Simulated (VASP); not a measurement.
# ZrTi2 (P6/mmm) in VASP: notebook

ZrTi2 is run at these levels: r2SCAN; tasks: single point.

Program: VASP 6.6.1. These are calculated values, not measurements. Logs are shortened: lines on timing, memory, paths and dates and some standing lists are left out, and cuts for length are marked.

### Step 1. The cell of the first run

The structure is hexagonal, space group P6/mmm (No. 191). The conventional cell has a = 4.644 Å, b = 4.644 Å, c = 2.953 Å, α = 90.00°, β = 90.00°, γ = 120.00°. Zr (site symmetry 6/mmm) has 2 Zr at 2.95 Å and 12 Ti at 3.06 Å within 3.9 Å. Ti (site symmetry -6m2) has 5 Ti at 2.68 to 2.95 Å and 6 Zr at 3.06 Å within 3.5 Å.

### Step 2. Single point, r2SCAN

Contents of POSCAR:

```
ZrTi2
1.0
    4.6443197820      0.0000000000      0.0000000000
   -2.3221648062      4.0220998209      0.0000000000
    0.0000000000      0.0000000000      2.9525342316
Zr Ti
1 2
Direct
    0.0000000000      0.0000000000      0.0000000000
    0.6666666667      0.3333333333      0.5000000000
    0.3333333333      0.6666666667      0.5000000000
```

Contents of INCAR.step1:

```
SYSTEM = ZrTi2
ALGO     = Normal         ! electronic algorithm
EDIFF    = 1E-4           ! SCF threshold, eV
ENCUT    = 520            ! plane-wave cutoff, eV
GGA      = PE             ! functional
ISMEAR   = 1              ! smearing method
LASPH    = .True.         ! aspherical terms in the spheres
LCHARG   = .False.        ! write CHGCAR
LREAL    = .False.        ! projectors in reciprocal space
LWAVE    = .True.         ! write WAVECAR
NBANDS   = 25             ! bands
NELM     = 80             ! most SCF steps
PREC     = Accurate       ! precision mode
SIGMA    = 0.05           ! smearing width, eV
```

Contents of INCAR.step2:

```
SYSTEM = ZrTi2
ALGO     = Normal         ! electronic algorithm
EDIFF    = 1E-6           ! SCF threshold, eV
ENCUT    = 520            ! plane-wave cutoff, eV
ISIF     = 2              ! what is computed and relaxed
ISMEAR   = 1              ! smearing method
ISTART   = 1            
LASPH    = .True.         ! aspherical terms in the spheres
LCHARG   = .True.         ! write CHGCAR
LELF     = .True.         ! ELF
LMIXTAU  = .True.       
LREAL    = .False.        ! projectors in reciprocal space
LVHAR    = .True.       
LWAVE    = .False.        ! write WAVECAR
METAGGA  = R2SCAN         ! meta-GGA
NBANDS   = 25             ! bands
NELM     = 80             ! most SCF steps
PREC     = Accurate       ! precision mode
SIGMA    = 0.05           ! smearing width, eV
```

Contents of KPOINTS:

```
k-points
0
Gamma
  7 7 10
  0 0 0
```

Potentials or basis: VASP PAW PBE potentials, release 64 (Zr_sv, Ti_sv).

On the command line:

```sh
$ cat potpaw_PBE.64/Zr_sv/POTCAR potpaw_PBE.64/Ti_sv/POTCAR > POTCAR
$ cp INCAR.step1 INCAR
$ mpirun -np 1 vasp_std > vasp.out
$ cp INCAR.step2 INCAR
$ mpirun -np 1 vasp_std > vasp.out
```

OUTCAR:

```text
SYSTEM = ZrTi2
   EDIFF = 1E-6
   ENCUT = 520
   ISIF = 2
   ISMEAR = 1
   ISTART = 1
   LASPH = .True.
   LREAL = .False.
   METAGGA = R2SCAN
   NELM = 80
   PREC = Accurate

 ion  position               nearest neighbor table
   1  0.000  0.000  0.000-   2 3.06   2 3.06   3 3.06   3 3.06   2 3.06   2 3.06   3 3.06   3 3.06
                             2 3.06   3 3.06   2 3.06   3 3.06
   2  0.667  0.333  0.500-   3 2.68   3 2.68   3 2.68   1 3.06   1 3.06   1 3.06   1 3.06   1 3.06
                             1 3.06
   3  0.333  0.667  0.500-   2 2.68   2 2.68   2 2.68   1 3.06   1 3.06   1 3.06   1 3.06   1 3.06
                             1 3.06

  LATTYP: Found a hexagonal cell.
 ALAT       =     4.6443197820
 C/A-ratio  =     0.6357301758

  Lattice vectors:

 A1 = (   4.6443197820,   0.0000000000,   0.0000000000)
 A2 = (  -2.3221648062,   4.0220998209,   0.0000000000)
 A3 = (   0.0000000000,   0.0000000000,   2.9525342316)

Analysis of symmetry for initial positions (statically):
=====================================================================
 Subroutine PRICEL returns:
 Original cell was already a primitive cell.

 Routine SETGRP: Setting up the symmetry group for a
 hexagonal supercell.

 Subroutine GETGRP returns: Found 24 space group operations
 (whereof 24 operations were pure point group operations)
 out of a pool of 24 trial point group operations.

The static configuration has the point symmetry D_6h.

Analysis of symmetry for dynamics (positions and initial velocities):
=====================================================================
 Subroutine PRICEL returns:
 Original cell was already a primitive cell.

 Routine SETGRP: Setting up the symmetry group for a
 hexagonal supercell.

 Subroutine GETGRP returns: Found 24 space group operations
 (whereof 24 operations were pure point group operations)
 out of a pool of 24 trial point group operations.

The dynamic configuration has the point symmetry D_6h.

 Subroutine INISYM returns: Found 24 space group operations
 (whereof 24 operations are pure point group operations),
 and found     1 'primitive' translations

----------------------------------------------------------------------------------------

                                     Primitive cell

  volume of cell :      55.1531

  direct lattice vectors                    reciprocal lattice vectors
     4.644319782  0.000000000  0.000000000     0.215316784  0.124313438  0.000000000
    -2.322164806  4.022099821  0.000000000     0.000000000  0.248626351  0.000000000
     0.000000000  0.000000000  2.952534232     0.000000000  0.000000000  0.338692093

  length of vectors
     4.644319782  4.644323025  2.952534232     0.248626524  0.248626351  0.338692093

  position of ions in fractional coordinates (direct lattice)
     0.000000000  0.000000000  0.000000000
     0.666666667  0.333333333  0.500000000
     0.333333333  0.666666667  0.500000000

  ion indices of the primitive-cell ions
   primitive index   ion index
                 1           1
                 2           2
                 3           3

----------------------------------------------------------------------------------------

 KPOINTS: k-points

Automatic generation of k-mesh.
 Grid dimensions read from file:
 generate k-points for:    7    7   10

 Generating k-lattice:

  Cartesian coordinates                     Fractional coordinates (reciprocal lattice)
     0.030759541  0.017759063  0.000000000     0.142857143 -0.000000000  0.000000000
     0.000000000  0.035518050  0.000000000     0.000000000  0.142857143  0.000000000
     0.000000000  0.000000000  0.033869209     0.000000000  0.000000000  0.100000000

  Length of vectors
     0.035518075  0.035518050  0.033869209

  Shift w.r.t. Gamma in fractional coordinates (k-lattice)
     0.000000000  0.000000000  0.000000000

 Subroutine IBZKPT returns following result:
 ===========================================

 Found     48 irreducible k-points:

 Following reciprocal coordinates:
            Coordinates               Weight
  0.000000  0.000000  0.000000      1.000000
  0.142857  0.000000  0.000000      6.000000
  0.285714  0.000000  0.000000      6.000000
  0.428571 -0.000000  0.000000      6.000000
  0.142857  0.142857  0.000000      6.000000
  0.285714  0.142857  0.000000     12.000000
[... 16 lines left out ...]
  0.428571  0.142857  0.200000     12.000000
  0.285714  0.285714  0.200000     12.000000
 [... further k-points ...]
   k-points           NKPTS =     48   k-points in BZ     NKDIM =     48   number of bands    NBANDS=     25
   number of dos      NEDOS =    301   number of ions     NIONS =      3
   total plane-waves  NPLWV =  31104
   dimension x,y,z NGX =    36 NGY =   36 NGZ =   24
   dimension x,y,z NGXF=    72 NGYF=   72 NGZF=   48
   ions per type =               1   2
   NGX,Y,Z   is equivalent  to a cutoff of  12.89, 12.89, 13.51 a.u.
   NGXF,Y,Z  is equivalent  to a cutoff of  25.77, 25.77, 27.03 a.u.
 SYSTEM =  ZrTi2
   PREC   = accura    normal or accurate (medium, high low for compatibility)
   ISTART =      1    job   : 0-new  1-cont  2-samecut
   ICHARG =      0    charge: 1-file 2-atom 10-const
   ISPIN  =      1    spin polarized calculation?
   LNONCOLLINEAR =      F non collinear calculations
   LSORBIT =      F    spin-orbit coupling
   LASPH  =      T    aspherical Exc in radial PAW
   ENCUT  =  520.0 eV  38.22 Ry    6.18 a.u.   8.64  8.64  5.49*2*pi/ulx,y,z
   NELM   =     80;   NELMIN=  2; NELMDL=  0     # of ELM steps
   EDIFF  = 0.1E-05   stopping-criterion for ELM
   LREAL  =      F    real-space projection
   EDIFFG = 0.1E-04   stopping-criterion for IOM
   NSW    =      0    number of steps for IOM
   IBRION =     -1    ionic relax: 0-MD 1-quasi-New 2-CG
   NFREE  =      0    steps in history (QN), initial steepest desc. (CG)
   ISIF   =      2    stress and relaxation
   ISYM   =      2    0-nonsym 1-usesym 2-fastsym
   POTIM  = 0.5000    time-step for ionic-motion
   TEBEG  =    0.0;   TEEND  =   0.0 temperature during run
   PSTRESS=    0.0 pullay stress
   NELECT =      36.0000    total number of electrons
   NUPDOWN=      -1.0000    fix difference up-down
   EMIN   =  10.00;   EMAX   =-10.00  energy-range for DOS
   EFERMI =   0.00;   METHOD = LEGACY
   ISMEAR =     1;   SIGMA  =   0.05  broadening in eV -4-tet -1-fermi 0-gaus
   EFERMI_NEDOS =   21; number of points for ismear=-14 and -15
   IALGO  =     38    algorithm
   IMIX   =      4    mixing-type and parameters
     AMIX     =   0.40;   BMIX     =  1.00
     AMIX_MAG =   1.60;   BMIX_MAG =  1.00
  volume/ion in A,a.u.               =      18.38       124.06
  Fermi-wavevector in a.u.,A,eV,Ry     =   1.420100  2.683601 27.438665  2.016685
  Thomas-Fermi vector in A             =   2.541051
   LORBIT       =      0    0 simple, 1 ext, 2 COOP (PROOUT), +10 PAW based schemes
   METAGGA = R2SCAN    functional components
   LHFCALC =     F    Hartree Fock is set to
   AEXX    =    0.0000 exact exchange contribution
   IVDW    =     0    specifies the selected vdW correction
   LEPSILON=     F    determine dielectric tensor
   LRPA    =     F    only Hartree local field effects (RPA)
 non-spin polarized calculation
 Methfessel and Paxton  Order N= 1 SIGMA  =   0.05
  energy-cutoff  :      520.00
  volume of cell :       55.15
 maximum number of plane-waves:      1501
 NGX is ok and might be reduce to    36
   NGX = 17   NGY = 17   NGZ = 11

 number of electron      35.9999995 magnetization

 Free energy of the ion-electron system (eV)
  ---------------------------------------------------
  ext. energy  EPLUGINS =         0.00000000
  ---------------------------------------------------
  free energy    TOTEN  =       -48.51687421 eV

  energy without entropy =      -48.51532397  energy(sigma->0) =      -48.51635746

 E-fermi :   9.1682     XC(G=0): -12.4736

 val. band max:        9.1662771991   @ k =   0.2857   0.2857   0.4000
 cond. band min:       9.1706414158   @ k =   0.4286   0.1429   0.4000
 fundamental gap:      0.0043642167
 Fermi energy:         9.1682457641

 k-point     1 :       0.0000    0.0000    0.0000
  band No.  band energies     occupation
      1     -49.9092      2.00000
      2     -49.7513      2.00000
      3     -40.9968      2.00000
      4     -25.3209      2.00000
      5     -25.3209      2.00000
      6     -24.9516      2.00000
[... 17 lines left out ...]
     24      10.8997      0.00000
     25      11.4044      0.00000

 k-point     2 :       0.1429    0.0000    0.0000
  band No.  band energies     occupation
      1     -49.9023      2.00000
      2     -49.7582      2.00000
      3     -40.9971      2.00000
      4     -25.3330      2.00000
      5     -25.3064      2.00000
      6     -24.9464      2.00000
[... 17 lines left out ...]
     24      10.9667      0.00000
     25      11.7134      0.00000

 k-point     3 :       0.2857    0.0000    0.0000
  band No.  band energies     occupation
      1     -49.8837      2.00000
      2     -49.7770      2.00000
      3     -40.9977      2.00000
      4     -25.3583      2.00000
      5     -25.2647      2.00000
      6     -24.9323      2.00000
[... 17 lines left out ...]
     24      11.5410      0.00000
     25      12.0070      0.00000

 k-point     4 :       0.4286   -0.0000    0.0000
  band No.  band energies     occupation
      1     -49.8614      2.00000
      2     -49.7994      2.00000
      3     -40.9983      2.00000
      4     -25.3770      2.00000
      5     -25.2155      2.00000
      6     -24.9436      2.00000
[... 17 lines left out ...]
     24      11.5940      0.00000
     25      12.2665      0.00000

 k-point     5 :       0.1429    0.1429    0.0000
  band No.  band energies     occupation
      1     -49.8895      2.00000
      2     -49.7712      2.00000
      3     -40.9976      2.00000
      4     -25.3521      2.00000
      5     -25.2762      2.00000
      6     -24.9367      2.00000
[... 17 lines left out ...]
     24      11.3588      0.00000
     25      11.9790      0.00000

 k-point     6 :       0.2857    0.1429    0.0000
  band No.  band energies     occupation
      1     -49.8676      2.00000
      2     -49.7932      2.00000
      3     -40.9982      2.00000
      4     -25.3741      2.00000
      5     -25.2201      2.00000
      6     -24.9454      2.00000
[... 17 lines left out ...]
     24      11.7192      0.00000
     25      11.9672      0.00000
[... 393 lines left out ...]
 k-point    21 :       0.1429    0.1429    0.2000
  band No.  band energies     occupation
      1     -49.8767      2.00000
      2     -49.7594      2.00000
      3     -40.9543      2.00000
      4     -25.3355      2.00000
      5     -25.2595      2.00000
      6     -25.0544      2.00000
[... 17 lines left out ...]
     24      11.3494      0.00000
     25      12.0653      0.00000

 k-point    22 :       0.2857    0.1429    0.2000
  band No.  band energies     occupation
      1     -49.8550      2.00000
      2     -49.7813      2.00000
      3     -40.9545      2.00000
      4     -25.3580      2.00000
      5     -25.2045      2.00000
      6     -25.0375      2.00000
[... 17 lines left out ...]
     24      11.6083      0.00000
     25      11.9510      0.00000

 k-point    23 :       0.4286    0.1429    0.2000
  band No.  band energies     occupation
      1     -49.8390      2.00000
      2     -49.7973      2.00000
      3     -40.9547      2.00000
      4     -25.3673      2.00000
      5     -25.1676      2.00000
      6     -25.0260      2.00000
[... 17 lines left out ...]
     24      11.8786      0.00000
     25      11.9633      0.00000

 k-point    24 :       0.2857    0.2857    0.2000
  band No.  band energies     occupation
      1     -49.8326      2.00000
      2     -49.8037      2.00000
      3     -40.9547      2.00000
      4     -25.3738      2.00000
      5     -25.1278      2.00000
      6     -25.0269      2.00000
[... 17 lines left out ...]
     24      11.9635      0.00000
     25      12.0379      0.00000

 [... further k-points ...]
[... 5 lines left out ...]
  --------------------------------------------------------------------------------------
  -------------------------------------------------------------------------------------
  Total        1.9826276      1.9826284      2.3121932     -0.0000024      0.0000000     -0.0000000
  in kB       57.5946069     57.5946328     67.1683680     -0.0000704      0.0000000     -0.0000000
  external PRESSURE =      60.7858692 kB  Pullay stress =       0.0000000 kB

 VOLUME and BASIS-vectors are now :
 -----------------------------------------------------------------------------
  energy-cutoff  :      520.00
  volume of cell :       55.15
      direct lattice vectors                 reciprocal lattice vectors
     4.644319782  0.000000000  0.000000000     0.215316784  0.124313438  0.000000000
    -2.322164806  4.022099821  0.000000000     0.000000000  0.248626351  0.000000000
     0.000000000  0.000000000  2.952534232     0.000000000  0.000000000  0.338692093

 POSITION                                       TOTAL-FORCE (eV/Angst)
 -----------------------------------------------------------------------------------
      0.00000      0.00000      0.00000        -0.000000      0.000000      0.000000
      2.32216      1.34070      1.47627        -0.000000      0.000000      0.000000
     -0.00000      2.68140      1.47627         0.000000     -0.000000     -0.000000
 -----------------------------------------------------------------------------------
    total drift:                                0.000000      0.000000     -0.000000

  FREE ENERGIE OF THE ION-ELECTRON SYSTEM (eV)
  ---------------------------------------------------
  free  energy   TOTEN  =       -48.5168742072 eV

  energy  without entropy=      -48.5153239695  energy(sigma->0) =      -48.51635746
```

It took 3.4 min on 1 thread of Intel Xeon 6975P-C, shared host; peak memory 0.22 GiB.

Results:

```
Free energy            : -48.5169 eV
Pressure               : 6.1 GPa
Band gap on the k mesh : zero (bands 18 and 19 overlap by 0.28 eV)
```

Levels at points of the mesh, in eV from the Fermi level:
| k point | band 14 | band 15 | band 16 | band 17 | band 18 | band 19 | band 20 | band 21 | band 22 | band 23 |
| --- | --- | --- | --- | --- | --- | --- | --- | --- | --- | --- |
| (0.00, 0.00, 0.00) | -2.47 | -1.12 | -1.12 | -0.43 | -0.43 | -0.01 | 1.06 | 1.56 | 1.56 | 1.73 |
| (0.00, 0.00, 0.50) | -2.38 | -2.38 | -2.38 | -2.29 | -2.22 | 1.16 | 1.16 | 1.36 | 1.36 | 3.99 |

Caveat: the PAW data sets were made with another functional, which shifts forces and pressure a little.

### Step 3. Single point, r2SCAN

This run uses another cell than the first one, of 18.96 Å³/atom.

Contents of POSCAR:

```
ZrTi2
1.0
    4.6927015949      0.0000000000      0.0000000000
   -2.3463557639      4.0639997095      0.0000000000
    0.0000000000      0.0000000000      2.9832920101
Zr Ti
1 2
Direct
    0.0000000000      0.0000000000      0.0000000000
    0.6666666667      0.3333333333      0.5000000000
    0.3333333333      0.6666666667      0.5000000000
```

Contents of INCAR.step1:

```
SYSTEM = ZrTi2
PREC     = Accurate       ! precision mode
ENCUT    = 520            ! plane-wave cutoff, eV
ISMEAR   = 1              ! smearing method
SIGMA    = 0.05           ! smearing width, eV
LREAL    = .False.        ! projectors in reciprocal space
LASPH    = .True.         ! aspherical terms in the spheres
NELM     = 100            ! most SCF steps
NBANDS   = 25             ! bands
GGA      = PE             ! functional
ALGO     = Normal         ! electronic algorithm
EDIFF    = 1E-4           ! SCF threshold, eV
LWAVE    = .True.         ! write WAVECAR
LCHARG   = .False.        ! write CHGCAR
```

Contents of INCAR.step2:

```
SYSTEM = ZrTi2
PREC     = Accurate       ! precision mode
ENCUT    = 520            ! plane-wave cutoff, eV
EDIFF    = 1E-6           ! SCF threshold, eV
ISMEAR   = 1              ! smearing method
SIGMA    = 0.05           ! smearing width, eV
LREAL    = .False.        ! projectors in reciprocal space
LASPH    = .True.         ! aspherical terms in the spheres
NELM     = 100            ! most SCF steps
ALGO     = Normal         ! electronic algorithm
ISIF     = 2              ! what is computed and relaxed
LWAVE    = .False.        ! write WAVECAR
LCHARG   = .False.        ! write CHGCAR
METAGGA  = R2SCAN         ! meta-GGA
LMIXTAU  = .True.       
NBANDS   = 25             ! bands
ISTART   = 1
```

Contents of KPOINTS:

```
regular mesh
0
Gamma
  7 7 10
  0 0 0
```

Potentials or basis: VASP PAW PBE potentials, release 64 (Zr_sv, Ti_sv).

On the command line:

```sh
$ cat potpaw_PBE.64/Zr_sv/POTCAR potpaw_PBE.64/Ti_sv/POTCAR > POTCAR
$ cp INCAR.step1 INCAR
$ mpirun -np 1 vasp_std > vasp.out
$ cp INCAR.step2 INCAR
$ mpirun -np 1 vasp_std > vasp.out
```

Wall time 3.7 min (1 thread of Intel Xeon 6975P-C, shared host); peak memory 0.22 GiB.

Results (log left out):

* Free energy: -48.5631 eV
* Pressure: 2.3 GPa
* Band gap on the k mesh: zero (bands 18 and 19 overlap by 0.27 eV)

Stress tensor (GPa, compression positive):
```
2.14 0.00 0.00
0.00 2.14 0.00
0.00 0.00 2.74
```

Levels at points of the mesh, in eV from the Fermi level:
| k point | band 16 | band 17 | band 18 | band 19 | band 20 | band 21 |
| --- | --- | --- | --- | --- | --- | --- |
| (0.00, 0.00, 0.00) | -1.09 | -0.44 | -0.44 | -0.01 | 1.04 | 1.53 |
| (0.00, 0.00, 0.50) | -2.26 | -2.26 | -2.25 | 1.12 | 1.12 | 1.32 |

Caveat: the PAW data sets were made with another functional, which shifts forces and pressure a little.
